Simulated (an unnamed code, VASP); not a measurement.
## In2CoS4 in two plane-wave programs

Wanted: the spread between two codes on one cell, functional and k mesh. The cell is taken from a series of runs on this material, whose earlier steps may have relaxed, scaled, displaced or heated it; both programs get it as it stands.

Program: the unnamed code. Level of theory: plane waves, with VASP 6.6.1 beside it; PBE. Results are calculated unless marked as measured.

### 1. The starting structure

The structure is cubic, space group Fd-3m (No. 227). Conventional cell: a = 10.610 Å, b = 10.610 Å, c = 10.610 Å, α = 90.00°, β = 90.00°, γ = 90.00°. Nearest to In lie 6 S at 2.65 Å. Nearest to Co lie 4 S at 2.31 Å. S has 1 Co at 2.31 Å and 3 In at 2.65 Å nearest. Farther neighbours and most contacts between anions are not listed.

### 2. The unnamed code: relaxation of cell and atoms, PBE

The unnamed code runs on its default PAW (the set named soft_2) files.

The relaxed volume is the usual yardstick between codes: in a stiff, nearly cubic crystal its relative difference is about their pressure difference at one cell divided by the bulk modulus.

The input, input.yaml:

```yaml
crystal:
  lattice:
    - [0.0, 5.30501, 5.30501]
    - [5.30501, 0.0, 5.30501]
    - [5.30501, 5.30501, 0.0]
  atoms:
    - { symbol: In, position: [0.125, 0.625, 0.625] }
    - { symbol: In, position: [0.625, 0.625, 0.625] }
    - { symbol: In, position: [0.625, 0.125, 0.625] }
    - { symbol: In, position: [0.625, 0.625, 0.125] }
    - { symbol: Co, position: [0.0, 0.0, 0.0], spin: 3.0 }
    - { symbol: Co, position: [0.25, 0.25, 0.25], spin: 3.0 }
    - { symbol: S, position: [0.87432, 0.87432, 0.87432] }
    - { symbol: S, position: [0.87296, 0.37568, 0.37568] }
    - { symbol: S, position: [0.37568, 0.37568, 0.87296] }
    - { symbol: S, position: [0.37568, 0.87296, 0.37568] }
    - { symbol: S, position: [0.87432, 0.87432, 0.37704] }
    - { symbol: S, position: [0.87432, 0.37704, 0.87432] }
    - { symbol: S, position: [0.37568, 0.37568, 0.37568] }
    - { symbol: S, position: [0.37704, 0.87432, 0.87432] }
kpoints:
  mp_grid: { grid: [6, 6, 6] }
hamiltonian:
  xc: pbe
scf:
  occupations: { method: gaussian, width: 0.1 }
output:
  forces: true
  stress: true
  eigenvalues: true
  populations: true
magnetization:
  spin_polarized: true
relax:
  adjacent_minimum: "off"
  f_tol: 0.005
  max_steps: 60
  cell: { stress_tol: 0.03 }
```

Launch:

```
> dft run input.yaml --threads 4 --pin off --max-ram 16384MiB --backend cpu --events-out ev --progress --plain --runs-dir out
```

Numbers of over 12 decimals in the logs are rounded to 6 here.

The program printed:

```text
Engine: dft, aarch64-unknown-linux-gnu
Pseudopotentials: kind: paw
Pseudopotential: In, paw, valence charge 13, recommended cutoff 420 eV (normal), In.paw
Pseudopotential: Co, paw, valence charge 17, recommended cutoff 420 eV (normal), Co.paw
Pseudopotential: S, paw, valence charge 6, recommended cutoff 420 eV (normal), S.paw
Functional definition: PBE
  parameter kappa = 0.804
  parameter beta = 0.066725
  exchange = pbe_x(kappa = kappa, mu = beta*pi^2/3)
  correlation = pbe_c(beta = beta)
Crystal: 14 atoms, lattice volume = 298.599 Å³
Basis set: ecut = 420 eV, 5817 PW (Γ), exchange–correlation on 108×108×108 points (8 copies of the dense FFT grid, shifted against one another)
Bands: 84, of which v1, the nominal top of the filled ones, is band 67 counted from 1 (66 counted from 0)
Symmetry: 48 space group operations
Space group: Fd-3m (ITA 227), of the structure as read, at distance tolerance 6.7e-5 Å
Magnetic group: BNS 227.128 (UNI 1630), of the structure as read, at distance tolerance 6.7e-5 Å
k-points: 16 of 216
Non-local potential: In, projectors of the file, l = 0: 2, l = 1: 2, l = 2: 2, l = 3: 2
Non-local potential: Co, projectors of the file, l = 0: 3, l = 1: 2, l = 2: 3, l = 3: 1
Non-local potential: S, projectors of the file, l = 0: 2, l = 1: 2, l = 2: 2
PAW form: soft (Blöchl's): semilocal exchange-correlation on the pseudo side does not see the compensation charge
PAW one-centre angular grid: In, 590 points (default); XC on 64 Gauss nodes
PAW one-centre angular grid: Co, 590 points (default); XC on 64 Gauss nodes
PAW one-centre angular grid: S, 110 points (default); XC on 64 Gauss nodes
Initial density: superposition of atomic densities (chi_scale 0.1, normalization cell, long waves kept (reshape's long-wave potential 0.13 eV rms))
Starting moments: Σ|m| = 6 μB on 2 of 14 sites
Initial wavefunctions: pseudopotential atomic-orbital guess
Functional: x = pbe(κ = 0.804, μ = 0.219515), c = pbe(β = 0.066725)
SCF iter   1: F=—  HF=-39870.347568 eV  |F-HF|=—  |Δ(HF+E_count)|=         —  Δρ=5.64e-2 (↑4.76e-2 ↓5.64e-2)  dr2=3.45e1  dr2_m=1.15e-1  M=6.011 μB ∫|m|=6.703 μB  β_m=0.30  ethr=3.10e-3  ⟨swp⟩=7.4  Hψ=10655  notcnv=0  defer=4
Mixer restart at iter 1: flushing history
preconditioner: auto → Kerker (q_TF=auto, 2.387 Å⁻¹)  [metal: Δε(μ)=0.008 eV  Ē_g=11.957 eV  σ=0.100 eV  W_gap=0.05  n_scr=64 (ndim 8)  ℏωp=23.3 eV  f_vac=0.000  D(μ)=11.72/eV (n_scr^D=112)]
spin=Collinear: Kerker preconditioning applied to the charge; magnetization (m = ρ↑ − ρ↓) channel mixes plain (no charge-response kernel on spin).
SCF iter   2: F=—  HF=-39865.357519 eV  |F-HF|=—  |Δ(HF+E_count)|=    4.99e0  Δρ=1.78e-2 (↑1.65e-2 ↓1.78e-2)  dr2=5.71e0  dr2_m=1.24e-1  M=6.000 μB ∫|m|=6.259 μB  β_m=0.34  ethr=3.10e-3  ⟨swp⟩=3.1  Hψ=5690  notcnv=0  defer=294
SCF iter   3: F=—  HF=-39864.779130 eV  |F-HF|=—  |Δ(HF+E_count)|=   5.78e-1  Δρ=1.62e-2 (↑1.15e-2 ↓1.62e-2)  dr2=2.34e0  dr2_m=1.71e-1  M=6.000 μB ∫|m|=6.134 μB  β_m=0.59  ethr=3.10e-3  ⟨swp⟩=2.0  Hψ=3279  notcnv=0  defer=297
SCF iter   4: F=—  HF=-39865.602990 eV  |F-HF|=—  |Δ(HF+E_count)|=   8.24e-1  Δρ=1.89e-2 (↑3.33e-3 ↓1.89e-2)  dr2=1.06e0  dr2_m=1.98e-1  M=6.000 μB ∫|m|=6.022 μB  β_m=0.80  ethr=1.74e-3  ⟨swp⟩=2.3  Hψ=3816  notcnv=0  defer=306
SCF iter   5: F=—  HF=-39865.885099 eV  |F-HF|=—  |Δ(HF+E_count)|=   2.82e-1  Δρ=4.55e-3 (↑2.31e-3 ↓4.55e-3)  dr2=7.43e-2  dr2_m=2.39e-2  M=6.000 μB ∫|m|=6.023 μB  β_m=0.85  ethr=7.88e-4  ⟨swp⟩=2.1  Hψ=4575  notcnv=0  defer=327
SCF iter   6: F=—  HF=-39865.911455 eV  |F-HF|=—  |Δ(HF+E_count)|=         —  Δρ=2.64e-3 (↑1.83e-3 ↓2.64e-3)  dr2=3.75e-2  dr2_m=7.94e-4  M=6.000 μB ∫|m|=6.022 μB  β_m=0.85  ethr=5.54e-5  ⟨swp⟩=2.0  Hψ=4488  notcnv=0  defer=327
Mixer restart at iter 6: flushing history
SCF iter   7: F=—  HF=-39865.927391 eV  |F-HF|=—  |Δ(HF+E_count)|=   1.59e-2  Δρ=2.13e-3 (↑2.13e-3 ↓1.56e-3)  dr2=2.15e-2  dr2_m=3.25e-4  M=6.000 μB ∫|m|=6.021 μB  β_m=0.71  ethr=2.80e-5  ⟨swp⟩=2.0  Hψ=5419  notcnv=0  defer=331
SCF iter   8: F=—  HF=-39865.920649 eV  |F-HF|=—  |Δ(HF+E_count)|=   6.74e-3  Δρ=1.46e-3 (↑8.07e-4 ↓1.46e-3)  dr2=1.39e-2  dr2_m=3.68e-4  M=6.000 μB ∫|m|=6.022 μB  β_m=0.71  ethr=1.60e-5  ⟨swp⟩=2.0  Hψ=5028  notcnv=0  defer=327
SCF iter   9: F=—  HF=-39865.921433 eV  |F-HF|=—  |Δ(HF+E_count)|=   7.84e-4  Δρ=2.86e-4 (↑2.78e-4 ↓2.86e-4)  dr2=1.68e-3  dr2_m=5.82e-6  M=6.000 μB ∫|m|=6.022 μB  β_m=0.84  ethr=1.03e-5  ⟨swp⟩=2.0  Hψ=3209  notcnv=0  defer=327
SCF iter  10: F=—  HF=-39865.921859 eV  |F-HF|=—  |Δ(HF+E_count)|=   4.26e-4  Δρ=1.18e-4 (↑1.01e-4 ↓1.18e-4)  dr2=4.20e-4  dr2_m=3.42e-6  M=6.000 μB ∫|m|=6.021 μB  β_m=0.92  ethr=1.25e-6  ⟨swp⟩=2.1  Hψ=3188  notcnv=0  defer=327
[...]
SCF converged after 9 iterations
Magnetization: 6.0000 μB (70.0000 up, 64.0000 down)
Absolute magnetization: 6.0204 μB (∫|ρ↑−ρ↓|, with the PAW one-centre terms)
Spin contamination: 0.0387 ħ² per cell (⟨S²⟩ above its minimum at these occupations)
Per-site moments (μB) at R_I (Å): [(0.012147, 1.091030), (0.012147, 1.091030), (0.012147, 1.091030), (0.012147, 1.091030), (2.210743, 0.957315), (2.210743, 0.957315), (0.090675, 0.957315), (0.090675, 0.957315), (0.090675, 0.957315), (0.090675, 0.957315), (0.090675, 0.957315), (0.090675, 0.957315), (0.090675, 0.957315), (0.090675, 0.957315)]
Free energy (F): -39865.925159 eV
Harris-Foulkes:  -39865.925159 eV  (|F-HF|=2.91e-11)
Internal energy: -39865.913534 eV  (E = F + TS)
E sigma→0 (E₀):  -39865.919346 eV
Entropy (-TS):   -0.011625 eV (-0.830 meV/atom)
Fermi energy:    7.570644 eV
--- Per-component energies (eV) ---
  E_band       = -1025.997158
  E_kinetic    = 2719.759549
  E_local      = -14637.528767  (includes V_loc(G=0)·N_el)
  E_nonlocal   = 2627.150021
  E_hartree    = 6007.061071
  E_xc         = -1945.083003
  E_vxc        = -1493.205827  (∫ρ·V_xc dr)
  E_paw        = -24470.595429  (= ΣΔE_a)
  E_vpaw       = -2256.295103  (= ΣTr[D̂ρ^β])
  E_aug_tail   = 0.000244  (compensation charges beyond the density's cutoff)
  E_ewald      = -10166.677221
  E_smearing   = -0.011625  (= −TS)
  E_closure    = 0.000000  (closes the sum)
  Σ components = -39865.925159   (vs F -39865.925159, Δ=0.00e0)
--- Forces (eV/Å), atoms counted from 1 ---
  atom   1  In    -0.00000000     0.00000000     0.00000000
  atom   2  In    -0.00000000     0.00000000    -0.00000000
  atom   3  In    -0.00000000     0.00000000    -0.00000000
  atom   4  In    -0.00000000     0.00000000    -0.00000000
  atom   5  Co     0.00000000     0.00000000     0.00000000
  atom   6  Co    -0.00000000    -0.00000000    -0.00000000
  atom   7  S     -0.00118113    -0.00118113    -0.00118113
  atom   8  S      0.00118113    -0.00118113    -0.00118113
  atom   9  S     -0.00118113    -0.00118113     0.00118113
  atom  10  S     -0.00118113     0.00118113    -0.00118113
  atom  11  S      0.00118113     0.00118113    -0.00118113
  atom  12  S      0.00118113    -0.00118113     0.00118113
  atom  13  S      0.00118113     0.00118113     0.00118113
  atom  14  S     -0.00118113     0.00118113     0.00118113
  max |Σ_I F_I| component: 9.11e-18 eV/Å
--- Stress (GPa, compression-positive) ---
       -0.013061      -0.000000      -0.000000
       -0.000000      -0.013061      -0.000000
       -0.000000      -0.000000      -0.013061
  P = ⅓ Tr σ = -0.0131 GPa (-0.131 kbar)
--- Band table (eV; the first three rows and the last of 32) ---
  k-point 0 ↑: bands = [... 63 lower, 6.7308, 6.7308, 6.9763, 6.9763, 6.9763, 7.0423, 7.0423, 8.5296, ... 13 higher]
  k-point 1 ↑: bands = [... 63 lower, 6.5139, 6.7614, 6.7614, 6.8003, 6.8003, 7.0825, 7.0825, 8.7975, ... 13 higher]
  k-point 2 ↑: bands = [... 63 lower, 6.3199, 6.5009, 6.5009, 6.7828, 6.7828, 7.1115, 7.1115, 9.2344, ... 13 higher]
  k-point 15 ↓: bands = [... 63 lower, 7.3049, 7.8415, 7.8415, 8.0650, 8.0650, 8.3002, 8.3002, 10.2721, ... 13 higher]
--- Relaxed structure (3 steps of the walk, 3 accepted, 1 SCFs on fresh bases) ---
  F+E_penalty+E_count = -39865.92515872 eV   max|allowed force component| = 1.181e-3 eV/Å   (the final SCF, on the basis selected at the relaxed cell)
  cell:  # Å, volume = 299.9534 Å³
    - [0, 5.313018, 5.313018]
    - [5.313018, 0, 5.313018]
    - [5.313018, 5.313018, 0]
  atoms:
    - { symbol: In, position: [0.125, 0.625000, 0.625000] }
    - { symbol: In, position: [0.625000, 0.625000, 0.625000] }
    - { symbol: In, position: [0.625000, 0.125, 0.625000] }
    - { symbol: In, position: [0.625000, 0.625000, 0.125] }
    - { symbol: Co, position: [0, 0, 0] }
    - { symbol: Co, position: [0.250000, 0.250000, 0.250000] }
    - { symbol: S, position: [0.873905, 0.873905, 0.873905] }
    - { symbol: S, position: [0.871714, 0.376095, 0.376095] }
    - { symbol: S, position: [0.376095, 0.376095, 0.871714] }
    - { symbol: S, position: [0.376095, 0.871714, 0.376095] }
    - { symbol: S, position: [0.873905, 0.873905, 0.378286] }
    - { symbol: S, position: [0.873905, 0.378286, 0.873905] }
    - { symbol: S, position: [0.376095, 0.376095, 0.376095] }
    - { symbol: S, position: [0.378286, 0.873905, 0.873905] }
--- Löwdin populations: 14 sites ---
  site symbol       q [e]    m [muB]
     0     In     12.5332     0.0100
     1     In     12.5332     0.0100
     2     In     12.5332     0.0100
     3     In     12.5332     0.0100
     4     Co     16.1436     2.2707
     5     Co     16.1436     2.2707
     6      S      6.3718     0.1671
     7      S      6.3718     0.1671
     8      S      6.3718     0.1671
     9      S      6.3718     0.1671
    10      S      6.3718     0.1671
    11      S      6.3718     0.1671
    12      S      6.3718     0.1671
    13      S      6.3718     0.1671
  spilling = 0.004518 (of n_electrons = 134.000000)
```

Run time: 94 s. Hardware: 4 threads of Arm Neoverse V1, shared host; peak memory 1.4 GiB.

(Continued in part 2 of 2.)

[Lines on the potential files, build, host, timing and source positions are cut from VASP's logs without a mark.]

[Logs are printed without paths, hosts, clocks, repeated set-up lines and the standing remarks that a program may print on its own settings, such as how far it seeks lower states.]

[Hosts, paths, dates, database ids (printed as entryN), source tags and the programs' standing remarks are cut or masked in the printed files.]

[VASP runs that did not converge can be left out without a line of their own.]
